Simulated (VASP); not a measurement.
# ScCo (Pm-3m) in VASP: single point with r2SCAN

Aim: the single point of ScCo with r2SCAN.

Everything below comes from runs of VASP 6.6.1. Logs are shortened: lines on timing, memory, paths and dates and some standing lists are left out, and cuts for length are marked.

## Step 1: The cell of the first run

The structure is cubic, space group Pm-3m (No. 221). The conventional cell has a = 3.145 Å, b = 3.145 Å, c = 3.145 Å, α = 90.00°, β = 90.00°, γ = 90.00°. Within 3.6 Å of Sc (site symmetry m-3m) lie 8 Co at 2.72 Å and 6 Sc at 3.15 Å. Co (site symmetry m-3m) has 8 Sc at 2.72 Å and 6 Co at 3.15 Å within 3.6 Å.

## Step 2: Single point, r2SCAN, collinear spin, ferromagnetic start

The input, POSCAR:

```
ScCo
1.0
    3.1450000000      0.0000000000      0.0000000000
    0.0000000000      3.1450000000      0.0000000000
    0.0000000000      0.0000000000      3.1450000000
Sc Co
1 1
Direct
    0.5000000000      0.5000000000      0.5000000000
    0.0000000000      0.0000000000      0.0000000000
```

The input, INCAR.step1:

```
PREC = Accurate
ENCUT = 660
ISMEAR = -1
SIGMA = 0.1
LREAL = F
LASPH = T
NELM = 200
ISPIN = 2
MAGMOM = 0 2.5
LMAXMIX = 4
NBANDS = 21
GGA = PE
ALGO = Normal
EDIFF = 1E-5
LWAVE = T
LCHARG = F
GGA_COMPAT = F
```

The input, INCAR.step2:

```
PREC = Accurate
ENCUT = 660
EDIFF = 1E-6
ISMEAR = -1
SIGMA = 0.1
LREAL = F
LASPH = T
NELM = 200
ALGO = Normal
ISIF = 2
LWAVE = F
LCHARG = T
ISPIN = 2
MAGMOM = 0 2.5
LORBIT = 11
LMAXMIX = 4
METAGGA = R2SCAN
LMIXTAU = T
LELF = T
LVHAR = T
NBANDS = 21
ISTART = 1
GGA_COMPAT = F
```

The input, KPOINTS:

```
Automatic mesh
0
Gamma
  7 7 7
```

Potentials or basis: VASP PAW PBE potentials, release 64 (Sc_sv, Co).

On the command line:

```bash
$ cat potpaw_PBE.64/Sc_sv/POTCAR potpaw_PBE.64/Co/POTCAR > POTCAR
$ cp INCAR.step1 INCAR
$ mpirun -np 1 vasp_std > vasp.out
$ cp INCAR.step2 INCAR
$ mpirun -np 1 vasp_std > vasp.out
```

OUTCAR:

```text
PREC = Accurate
   ENCUT = 660
   EDIFF = 1E-6
   ISMEAR = -1
   LREAL = F
   LASPH = T
   NELM = 200
   ISIF = 2
   ISPIN = 2
   LORBIT = 11
   METAGGA = R2SCAN
   ISTART = 1

 ion  position               nearest neighbor table
   1  0.500  0.500  0.500-   2 2.72   2 2.72   2 2.72   2 2.72   2 2.72   2 2.72   2 2.72   2 2.72

   2  0.000  0.000  0.000-   1 2.72   1 2.72   1 2.72   1 2.72   1 2.72   1 2.72   1 2.72   1 2.72

  LATTYP: Found a simple cubic cell.
 ALAT       =     3.1450000000

  Lattice vectors:

 A1 = (   3.1450000000,   0.0000000000,   0.0000000000)
 A2 = (   0.0000000000,   3.1450000000,   0.0000000000)
 A3 = (   0.0000000000,   0.0000000000,   3.1450000000)

Analysis of symmetry for initial positions (statically):
=====================================================================
 Subroutine PRICEL returns:
 Original cell was already a primitive cell.

 Routine SETGRP: Setting up the symmetry group for a
 simple cubic supercell.

 Subroutine GETGRP returns: Found 48 space group operations
 (whereof 48 operations were pure point group operations)
 out of a pool of 48 trial point group operations.

The static configuration has the point symmetry O_h .

Analysis of symmetry for dynamics (positions and initial velocities):
=====================================================================
 Subroutine PRICEL returns:
 Original cell was already a primitive cell.

 Routine SETGRP: Setting up the symmetry group for a
 simple cubic supercell.

 Subroutine GETGRP returns: Found 48 space group operations
 (whereof 48 operations were pure point group operations)
 out of a pool of 48 trial point group operations.

The dynamic configuration has the point symmetry O_h .

Analysis of structural, dynamic, and magnetic symmetry:
=====================================================================
 Subroutine PRICEL returns:
 Original cell was already a primitive cell.

 Routine SETGRP: Setting up the symmetry group for a
 simple cubic supercell.

 Subroutine GETGRP returns: Found 48 space group operations
 (whereof 48 operations were pure point group operations)
 out of a pool of 48 trial point group operations.

The overall configuration has the point symmetry O_h .

 Subroutine INISYM returns: Found 48 space group operations
 (whereof 48 operations are pure point group operations),
 and found     1 'primitive' translations

----------------------------------------------------------------------------------------

                                     Primitive cell

  volume of cell :      31.1073

  direct lattice vectors                    reciprocal lattice vectors
     3.145000000  0.000000000  0.000000000     0.317965024  0.000000000  0.000000000
     0.000000000  3.145000000  0.000000000     0.000000000  0.317965024  0.000000000
     0.000000000  0.000000000  3.145000000     0.000000000  0.000000000  0.317965024

  length of vectors
     3.145000000  3.145000000  3.145000000     0.317965024  0.317965024  0.317965024

  position of ions in fractional coordinates (direct lattice)
     0.500000000  0.500000000  0.500000000
     0.000000000  0.000000000  0.000000000

  ion indices of the primitive-cell ions
   primitive index   ion index
                 1           1
                 2           2

----------------------------------------------------------------------------------------

 KPOINTS: Automatic mesh

Automatic generation of k-mesh.
 Grid dimensions read from file:
 generate k-points for:    7    7    7

 Generating k-lattice:

  Cartesian coordinates                     Fractional coordinates (reciprocal lattice)
     0.045423575  0.000000000  0.000000000     0.142857143  0.000000000  0.000000000
     0.000000000  0.045423575  0.000000000     0.000000000  0.142857143  0.000000000
     0.000000000  0.000000000  0.045423575     0.000000000  0.000000000  0.142857143

  Length of vectors
     0.045423575  0.045423575  0.045423575

  Shift w.r.t. Gamma in fractional coordinates (k-lattice)
     0.000000000  0.000000000  0.000000000

 Subroutine IBZKPT returns following result:
 ===========================================

 Found     20 irreducible k-points:

 Following reciprocal coordinates:
            Coordinates               Weight
  0.000000  0.000000  0.000000      1.000000
  0.142857  0.000000  0.000000      6.000000
  0.285714  0.000000  0.000000      6.000000
  0.428571  0.000000  0.000000      6.000000
  0.142857  0.142857  0.000000     12.000000
  0.285714  0.142857  0.000000     24.000000
[... 12 lines left out ...]
  0.428571  0.428571  0.285714     24.000000
  0.428571  0.428571  0.428571      8.000000
   k-points           NKPTS =     20   k-points in BZ     NKDIM =     20   number of bands    NBANDS=     21
   number of dos      NEDOS =    301   number of ions     NIONS =      2
   total plane-waves  NPLWV =  21952
   dimension x,y,z NGX =    28 NGY =   28 NGZ =   28
   dimension x,y,z NGXF=    56 NGYF=   56 NGZF=   56
   ions per type =               1   1
   NGX,Y,Z   is equivalent  to a cutoff of  14.80, 14.80, 14.80 a.u.
   NGXF,Y,Z  is equivalent  to a cutoff of  29.60, 29.60, 29.60 a.u.
 SYSTEM =  unknown system
   PREC   = accura    normal or accurate (medium, high low for compatibility)
   ISTART =      1    job   : 0-new  1-cont  2-samecut
   ICHARG =      0    charge: 1-file 2-atom 10-const
   ISPIN  =      2    spin polarized calculation?
   LNONCOLLINEAR =      F non collinear calculations
   LSORBIT =      F    spin-orbit coupling
   LASPH  =      T    aspherical Exc in radial PAW
   ENCUT  =  660.0 eV  48.51 Ry    6.96 a.u.   6.59  6.59  6.59*2*pi/ulx,y,z
   NELM   =    200;   NELMIN=  2; NELMDL=  0     # of ELM steps
   EDIFF  = 0.1E-05   stopping-criterion for ELM
   LREAL  =      F    real-space projection
   EDIFFG = 0.1E-04   stopping-criterion for IOM
   NSW    =      0    number of steps for IOM
   IBRION =     -1    ionic relax: 0-MD 1-quasi-New 2-CG
   NFREE  =      0    steps in history (QN), initial steepest desc. (CG)
   ISIF   =      2    stress and relaxation
   ISYM   =      2    0-nonsym 1-usesym 2-fastsym
   POTIM  = 0.5000    time-step for ionic-motion
   TEBEG  =    0.0;   TEEND  =   0.0 temperature during run
   PSTRESS=    0.0 pullay stress
   NELECT =      20.0000    total number of electrons
   NUPDOWN=      -1.0000    fix difference up-down
   EMIN   =  10.00;   EMAX   =-10.00  energy-range for DOS
   EFERMI =   0.00;   METHOD = LEGACY
   ISMEAR =    -1;   SIGMA  =   0.10  broadening in eV -4-tet -1-fermi 0-gaus
   EFERMI_NEDOS =   21; number of points for ismear=-14 and -15
   IALGO  =     38    algorithm
   IMIX   =      4    mixing-type and parameters
     AMIX     =   0.40;   BMIX     =  1.00
     AMIX_MAG =   1.60;   BMIX_MAG =  1.00
  volume/ion in A,a.u.               =      15.55       104.96
  Fermi-wavevector in a.u.,A,eV,Ry     =   1.412963  2.670113 27.163555  1.996465
  Thomas-Fermi vector in A             =   2.534658
   LORBIT       =     11    0 simple, 1 ext, 2 COOP (PROOUT), +10 PAW based schemes
   METAGGA = R2SCAN    functional components
   LHFCALC =     F    Hartree Fock is set to
   AEXX    =    0.0000 exact exchange contribution
   IVDW    =     0    specifies the selected vdW correction
   LEPSILON=     F    determine dielectric tensor
   LRPA    =     F    only Hartree local field effects (RPA)
 spin polarized calculation
  energy-cutoff  :      660.00
  volume of cell :       31.11
 maximum number of plane-waves:      1217
 NGX is ok and might be reduce to    28
   NGX = 13   NGY = 13   NGZ = 13

 number of electron      20.0000004 magnetization      -0.0001314

 number of electron      20.0000004 magnetization       0.0000330

 Free energy of the ion-electron system (eV)
  ---------------------------------------------------
  ext. energy  EPLUGINS =         0.00000000
  ---------------------------------------------------
  free energy    TOTEN  =       -25.10725821 eV

  energy without entropy =      -25.09024484  energy(sigma->0) =      -25.09875153

 E-fermi :   6.4920     XC(G=0): -12.6003

 val. band max:        6.3936062697   @ k =   0.4286   0.4286   0.0000
 cond. band min:       6.6402479134   @ k =   0.4286   0.4286   0.4286
 fundamental gap:      0.2466416437
 Fermi energy:         6.4920050035

 spin component 1

 k-point     1 :       0.0000    0.0000    0.0000
  band No.  band energies     occupation
      1     -44.5333      1.00000
      2     -22.0582      1.00000
      3     -22.0582      1.00000
      4     -22.0582      1.00000
      5      -0.4579      1.00000
      6       3.7744      1.00000
[... 13 lines left out ...]
     20      21.8917      0.00000
     21      24.9509      0.00000
[... 433 lines left out ...]
 k-point    20 :       0.4286    0.4286    0.4286
  band No.  band energies     occupation
      1     -44.4384      1.00000
      2     -22.2972      1.00000
      3     -22.2959      1.00000
      4     -22.2959      1.00000
      5       4.4750      1.00000
      6       4.5916      1.00000
[... 13 lines left out ...]
     20      17.6339      0.00000
     21      18.2208      0.00000
 Fermi energy:         6.4920050035

 spin component 2

 k-point     1 :       0.0000    0.0000    0.0000
  band No.  band energies     occupation
      1     -44.5334      1.00000
      2     -22.0583      1.00000
      3     -22.0583      1.00000
      4     -22.0583      1.00000
      5      -0.4580      1.00000
      6       3.7745      1.00000
[... 13 lines left out ...]
     20      21.8917      0.00000
     21      24.9509      0.00000
[... 433 lines left out ...]
 k-point    20 :       0.4286    0.4286    0.4286
  band No.  band energies     occupation
      1     -44.4385      1.00000
      2     -22.2972      1.00000
      3     -22.2960      1.00000
      4     -22.2960      1.00000
      5       4.4750      1.00000
      6       4.5917      1.00000
[... 13 lines left out ...]
     20      17.6339      0.00000
     21      18.2207      0.00000

------------------------ aborting loop because EDIFF is reached ----------------------------------------

  FORCE on cell =-STRESS in cart. coord.  units (eV):
  Direction    XX          YY          ZZ          XY          YZ          ZX
  --------------------------------------------------------------------------------------
  -------------------------------------------------------------------------------------
  Total       -0.9182920     -0.9182920     -0.9182920      0.0000000      0.0000000     -0.0000000
  in kB      -47.2965470    -47.2965470    -47.2965470      0.0000000      0.0000000     -0.0000000
  external PRESSURE =     -47.2965470 kB  Pullay stress =       0.0000000 kB

 VOLUME and BASIS-vectors are now :
 -----------------------------------------------------------------------------
  energy-cutoff  :      660.00
  volume of cell :       31.11
      direct lattice vectors                 reciprocal lattice vectors
     3.145000000  0.000000000  0.000000000     0.317965024  0.000000000  0.000000000
     0.000000000  3.145000000  0.000000000     0.000000000  0.317965024  0.000000000
     0.000000000  0.000000000  3.145000000     0.000000000  0.000000000  0.317965024

 POSITION                                       TOTAL-FORCE (eV/Angst)
 -----------------------------------------------------------------------------------
      1.57250      1.57250      1.57250         0.000000      0.000000      0.000000
      0.00000      0.00000      0.00000         0.000000      0.000000      0.000000
 -----------------------------------------------------------------------------------
    total drift:                                0.000000      0.000000      0.000000

  FREE ENERGIE OF THE ION-ELECTRON SYSTEM (eV)
  ---------------------------------------------------
  free  energy   TOTEN  =       -25.1072582141 eV

  energy  without entropy=      -25.0902448393  energy(sigma->0) =      -25.09875153

 total charge

# of ion       s       p       d       tot
------------------------------------------
    1        2.268   6.190   1.050   9.508
    2        0.510   0.364   7.351   8.225
--------------------------------------------------
tot          2.778   6.554   8.401  17.733

 magnetization (x)

# of ion       s       p       d       tot
------------------------------------------
    1       -0.000  -0.000  -0.000  -0.000
    2        0.000  -0.000   0.000   0.000
--------------------------------------------------
tot          0.000  -0.000   0.000   0.000
```

It took 2.8 min on 1 thread of Intel Xeon (Emerald Rapids), shared host; peak memory 0.2 GiB.

Results:

| Property | Result |
| --- | --- |
| Free energy | -25.1073 eV |
| Pressure | -4.7 GPa |
| Net moment | 0.00 μB per cell |
| Valence electrons inside the program's atomic spheres | Sc 9.51; Co 8.22 |

Caveat: the cell stands under tension; the moments typed at the start vanished in this run; the PAW data sets were made with another functional, which shifts forces and pressure a little.
